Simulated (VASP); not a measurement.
# Y3Sn (Fm-3m) in VASP: single point with PBEsol

Aim: the single point of Y3Sn with PBEsol.

Everything below comes from runs of VASP 6.6.1. Logs are shortened: lines on timing, memory, paths and dates and some standing lists are left out, and cuts for length are marked.

**1. The cell of the first run**

It takes space group Fm-3m (No. 225, cubic). Conventional cell: a = 7.555 Å, b = 7.555 Å, c = 7.555 Å, α = 90.00°, β = 90.00°, γ = 90.00°. Y (site symmetry m-3m) has 8 Y at 3.27 Å and 6 Sn at 3.78 Å within 4.3 Å. Y (site symmetry -43m) has 10 Y at 3.27 to 3.78 Å and 4 Sn at 3.27 Å within 4.3 Å. Sn (site symmetry m-3m) has 14 Y at 3.27 to 3.78 Å within 4.3 Å.

**2. Single point, PBEsol**

INCAR reads:

```
SYSTEM = Y3Sn
ALGO = Normal ; EDIFF = 1E-7
ENCUT = 520 ; GGA = PS
ISIF = 2 ; ISMEAR = -1
LASPH = .TRUE. ; LCHARG = .FALSE.
LREAL = .FALSE. ; LWAVE = .FALSE.
NBANDS = 32 ; NELM = 100
PREC = Accurate ; SIGMA = 0.1
```

KPOINTS reads:

```
k-points
0
G
  9 9 9
  0 0 0
```

POSCAR reads:

```
Y3Sn
1.0
    0.0000000000      3.7772983236      3.7772983236
    3.7772983236      0.0000000000      3.7772983236
    3.7772983236      3.7772983236      0.0000000000
Y Sn
3 1
Direct
    0.0000000000      0.0000000000      0.0000000000
    0.2500000000      0.2500000000      0.2500000000
    0.7500000000      0.7500000000      0.7500000000
    0.5000000000      0.5000000000      0.5000000000
```

Potentials or basis: VASP PAW PBE potentials, release 64 (Y_sv, Sn_d).

Started as:

```
> cat potpaw_PBE.64/Y_sv/POTCAR potpaw_PBE.64/Sn_d/POTCAR > POTCAR
> mpirun -np 1 vasp_std > vasp.out
```

OUTCAR:

```text
SYSTEM = Y3Sn
   EDIFF = 1E-7
   ENCUT = 520
   GGA = PS
   ISIF = 2
   ISMEAR = -1
   LASPH = .TRUE.
   LREAL = .FALSE.
   NELM = 100
   PREC = Accurate

 ion  position               nearest neighbor table
   1  0.000  0.000  0.000-   3 3.27   3 3.27   3 3.27   2 3.27   3 3.27   2 3.27   2 3.27   2 3.27
                             4 3.78   4 3.78   4 3.78   4 3.78   4 3.78   4 3.78
   2  0.250  0.250  0.250-   1 3.27   1 3.27   1 3.27   1 3.27   4 3.27   4 3.27   4 3.27   4 3.27
                             3 3.78   3 3.78   3 3.78   3 3.78   3 3.78   3 3.78
   3  0.750  0.750  0.750-   4 3.27   4 3.27   4 3.27   1 3.27   4 3.27   1 3.27   1 3.27   1 3.27
                             2 3.78   2 3.78   2 3.78   2 3.78   2 3.78   2 3.78
   4  0.500  0.500  0.500-   2 3.27   2 3.27   2 3.27   2 3.27   3 3.27   3 3.27   3 3.27   3 3.27
                             1 3.78   1 3.78   1 3.78   1 3.78   1 3.78   1 3.78

  LATTYP: Found a face centered cubic cell.
 ALAT       =     7.5545966472

  Lattice vectors:

 A1 = (   0.0000000000,   3.7772983236,   3.7772983236)
 A2 = (   3.7772983236,   0.0000000000,   3.7772983236)
 A3 = (   3.7772983236,   3.7772983236,   0.0000000000)

Analysis of symmetry for initial positions (statically):
=====================================================================
 Subroutine PRICEL returns:
 Original cell was already a primitive cell.

 Routine SETGRP: Setting up the symmetry group for a
 face centered cubic supercell.

 Subroutine GETGRP returns: Found 48 space group operations
 (whereof 48 operations were pure point group operations)
 out of a pool of 48 trial point group operations.

The static configuration has the point symmetry O_h .

Analysis of symmetry for dynamics (positions and initial velocities):
=====================================================================
 Subroutine PRICEL returns:
 Original cell was already a primitive cell.

 Routine SETGRP: Setting up the symmetry group for a
 face centered cubic supercell.

 Subroutine GETGRP returns: Found 48 space group operations
 (whereof 48 operations were pure point group operations)
 out of a pool of 48 trial point group operations.

The dynamic configuration has the point symmetry O_h .

 Subroutine INISYM returns: Found 48 space group operations
 (whereof 48 operations are pure point group operations),
 and found     1 'primitive' translations

----------------------------------------------------------------------------------------

                                     Primitive cell

  volume of cell :     107.7889

  direct lattice vectors                    reciprocal lattice vectors
     0.000000000  3.777298324  3.777298324    -0.132369741  0.132369741  0.132369741
     3.777298324  0.000000000  3.777298324     0.132369741 -0.132369741  0.132369741
     3.777298324  3.777298324  0.000000000     0.132369741  0.132369741 -0.132369741

  length of vectors
     5.341906518  5.341906518  5.341906518     0.229271116  0.229271116  0.229271116

  position of ions in fractional coordinates (direct lattice)
     0.000000000  0.000000000  0.000000000
     0.250000000  0.250000000  0.250000000
     0.750000000  0.750000000  0.750000000
     0.500000000  0.500000000  0.500000000

  ion indices of the primitive-cell ions
   primitive index   ion index
                 1           1
                 2           2
                 3           3
                 4           4

----------------------------------------------------------------------------------------

 KPOINTS: k-points

Automatic generation of k-mesh.
 Grid dimensions read from file:
 generate k-points for:    9    9    9

 Generating k-lattice:

  Cartesian coordinates                     Fractional coordinates (reciprocal lattice)
    -0.014707749  0.014707749  0.014707749     0.111111111  0.000000000  0.000000000
     0.014707749 -0.014707749  0.014707749     0.000000000  0.111111111  0.000000000
     0.014707749  0.014707749 -0.014707749     0.000000000  0.000000000  0.111111111

  Length of vectors
     0.025474568  0.025474568  0.025474568

  Shift w.r.t. Gamma in fractional coordinates (k-lattice)
     0.000000000  0.000000000  0.000000000

 Subroutine IBZKPT returns following result:
 ===========================================

 Found     35 irreducible k-points:

 Following reciprocal coordinates:
            Coordinates               Weight
  0.000000  0.000000  0.000000      1.000000
  0.111111  0.000000  0.000000      8.000000
  0.222222  0.000000  0.000000      8.000000
  0.333333  0.000000  0.000000      8.000000
  0.444444  0.000000  0.000000      8.000000
  0.111111  0.111111  0.000000      6.000000
[... 16 lines left out ...]
 -0.333333  0.333333  0.000000     12.000000
  0.444444  0.444444  0.000000      6.000000
 [... further k-points ...]
   k-points           NKPTS =     35   k-points in BZ     NKDIM =     35   number of bands    NBANDS=     32
   number of dos      NEDOS =    301   number of ions     NIONS =      4
   total plane-waves  NPLWV =  64000
   dimension x,y,z NGX =    40 NGY =   40 NGZ =   40
   dimension x,y,z NGXF=    80 NGYF=   80 NGZF=   80
   ions per type =               3   1
   NGX,Y,Z   is equivalent  to a cutoff of  12.45, 12.45, 12.45 a.u.
   NGXF,Y,Z  is equivalent  to a cutoff of  24.90, 24.90, 24.90 a.u.
 SYSTEM =  Y3Sn
   PREC   = accura    normal or accurate (medium, high low for compatibility)
   ISTART =      0    job   : 0-new  1-cont  2-samecut
   ICHARG =      2    charge: 1-file 2-atom 10-const
   ISPIN  =      1    spin polarized calculation?
   LNONCOLLINEAR =      F non collinear calculations
   LSORBIT =      F    spin-orbit coupling
   LASPH  =      T    aspherical Exc in radial PAW
   ENCUT  =  520.0 eV  38.22 Ry    6.18 a.u.   9.93  9.93  9.93*2*pi/ulx,y,z
   NELM   =    100;   NELMIN=  2; NELMDL= -5     # of ELM steps
   EDIFF  = 0.1E-06   stopping-criterion for ELM
   LREAL  =      F    real-space projection
   EDIFFG = 0.1E-05   stopping-criterion for IOM
   NSW    =      0    number of steps for IOM
   IBRION =     -1    ionic relax: 0-MD 1-quasi-New 2-CG
   NFREE  =      0    steps in history (QN), initial steepest desc. (CG)
   ISIF   =      2    stress and relaxation
   ISYM   =      2    0-nonsym 1-usesym 2-fastsym
   POTIM  = 0.5000    time-step for ionic-motion
   TEBEG  =    0.0;   TEEND  =   0.0 temperature during run
   PSTRESS=    0.0 pullay stress
   NELECT =      47.0000    total number of electrons
   NUPDOWN=      -1.0000    fix difference up-down
   EMIN   =  10.00;   EMAX   =-10.00  energy-range for DOS
   EFERMI =   0.00;   METHOD = LEGACY
   ISMEAR =    -1;   SIGMA  =   0.10  broadening in eV -4-tet -1-fermi 0-gaus
   EFERMI_NEDOS =   21; number of points for ismear=-14 and -15
   IALGO  =     38    algorithm
   IMIX   =      4    mixing-type and parameters
     AMIX     =   0.40;   BMIX     =  1.00
     AMIX_MAG =   1.60;   BMIX_MAG =  1.00
  volume/ion in A,a.u.               =      26.95       181.85
  Fermi-wavevector in a.u.,A,eV,Ry     =   1.241413  2.345930 20.968011  1.541105
  Thomas-Fermi vector in A             =   2.375811
   LORBIT       =      0    0 simple, 1 ext, 2 COOP (PROOUT), +10 PAW based schemes
   GGA     = PS    functional components
   LHFCALC =     F    Hartree Fock is set to
   AEXX    =    0.0000 exact exchange contribution
   IVDW    =     0    specifies the selected vdW correction
   LEPSILON=     F    determine dielectric tensor
   LRPA    =     F    only Hartree local field effects (RPA)
 non-spin polarized calculation
  energy-cutoff  :      520.00
  volume of cell :      107.79
 maximum number of plane-waves:      2917
   NGX = 19   NGY = 19   NGZ = 19

 number of electron      47.0000003 magnetization

 Free energy of the ion-electron system (eV)
  ---------------------------------------------------
  ext. energy  EPLUGINS =         0.00000000
  ---------------------------------------------------
  free energy    TOTEN  =       -25.96836419 eV

  energy without entropy =      -25.77974587  energy(sigma->0) =      -25.87405503

 E-fermi :   5.1138     XC(G=0): -10.3910

 val. band max:        5.1131777016   @ k =  -0.4444   0.4444   0.1111
 cond. band min:       5.1240335277   @ k =   0.4444   0.0000   0.0000
 fundamental gap:      0.0108558261
 Fermi energy:         5.1138053771

 k-point     1 :       0.0000    0.0000    0.0000
  band No.  band energies     occupation
      1     -37.4925      2.00000
      2     -37.2354      2.00000
      3     -37.2317      2.00000
      4     -17.6803      2.00000
      5     -17.6803      2.00000
      6     -17.6803      2.00000
[... 24 lines left out ...]
     31       9.2992      0.00000
     32       9.2992      0.00000

 k-point     2 :       0.1111    0.0000    0.0000
  band No.  band energies     occupation
      1     -37.4894      2.00000
      2     -37.2365      2.00000
      3     -37.2337      2.00000
      4     -17.6981      2.00000
      5     -17.6931      2.00000
      6     -17.6931      2.00000
[... 24 lines left out ...]
     31       9.3194      0.00000
     32       9.3197      0.00000

 k-point     3 :       0.2222    0.0000    0.0000
  band No.  band energies     occupation
      1     -37.4813      2.00000
      2     -37.2406      2.00000
      3     -37.2379      2.00000
      4     -17.7206      2.00000
      5     -17.7206      2.00000
      6     -17.7180      2.00000
[... 24 lines left out ...]
     31       9.0845      0.00000
     32       9.0845      0.00000

 k-point     4 :       0.3333    0.0000    0.0000
  band No.  band energies     occupation
      1     -37.4715      2.00000
      2     -37.2477      2.00000
      3     -37.2409      2.00000
      4     -17.7465      2.00000
      5     -17.7465      2.00000
      6     -17.7182      2.00000
[... 654 lines left out ...]
     31       7.6666      0.00000
     32       8.8163      0.00000

 k-point    23 :      -0.3333    0.3333    0.0000
  band No.  band energies     occupation
      1     -37.4561      2.00000
      2     -37.2536      2.00000
      3     -37.2508      2.00000
      4     -17.8059      2.00000
      5     -17.7980      2.00000
      6     -17.6777      2.00000
[... 24 lines left out ...]
     31       8.1415      0.00000
     32       9.0029      0.00000

 k-point    24 :       0.4444    0.4444    0.0000
  band No.  band energies     occupation
      1     -37.4548      2.00000
      2     -37.2587      2.00000
      3     -37.2470      2.00000
      4     -17.8467      2.00000
      5     -17.8467      2.00000
      6     -17.5630      2.00000
[... 24 lines left out ...]
     31       8.6662      0.00000
     32       9.1581      0.00000

 [... further k-points ...]
[... 5 lines left out ...]
  --------------------------------------------------------------------------------------
  -------------------------------------------------------------------------------------
  Total       -0.0722427     -0.0722427     -0.0722427      0.0000000      0.0000000      0.0000000
  in kB       -1.0738173     -1.0738173     -1.0738173      0.0000000      0.0000000      0.0000000
  external PRESSURE =      -1.0738173 kB  Pullay stress =       0.0000000 kB

 VOLUME and BASIS-vectors are now :
 -----------------------------------------------------------------------------
  energy-cutoff  :      520.00
  volume of cell :      107.79
      direct lattice vectors                 reciprocal lattice vectors
     0.000000000  3.777298324  3.777298324    -0.132369741  0.132369741  0.132369741
     3.777298324  0.000000000  3.777298324     0.132369741 -0.132369741  0.132369741
     3.777298324  3.777298324  0.000000000     0.132369741  0.132369741 -0.132369741

 POSITION                                       TOTAL-FORCE (eV/Angst)
 -----------------------------------------------------------------------------------
      0.00000      0.00000      0.00000         0.000000      0.000000      0.000000
      1.88865      1.88865      1.88865         0.000000      0.000000      0.000000
      5.66595      5.66595      5.66595        -0.000000     -0.000000     -0.000000
      3.77730      3.77730      3.77730         0.000000      0.000000      0.000000
 -----------------------------------------------------------------------------------
    total drift:                               -0.000000      0.000000      0.000000

  FREE ENERGIE OF THE ION-ELECTRON SYSTEM (eV)
  ---------------------------------------------------
  free  energy   TOTEN  =       -25.9683641891 eV

  energy  without entropy=      -25.7797458722  energy(sigma->0) =      -25.87405503
```

It took 5.4 min on 1 thread of AMD EPYC 7R13, shared host; peak memory 0.29 GiB.

Results:

- Free energy: -25.9684 eV
- Pressure: -0.1 GPa
- Band gap on the k mesh: zero (an odd number of electrons rules out a gap without spin polarisation)

Caveat: the PAW data sets were made with another functional, which shifts forces and pressure a little; spin-orbit coupling is left out, which moves the levels of the heavy elements.
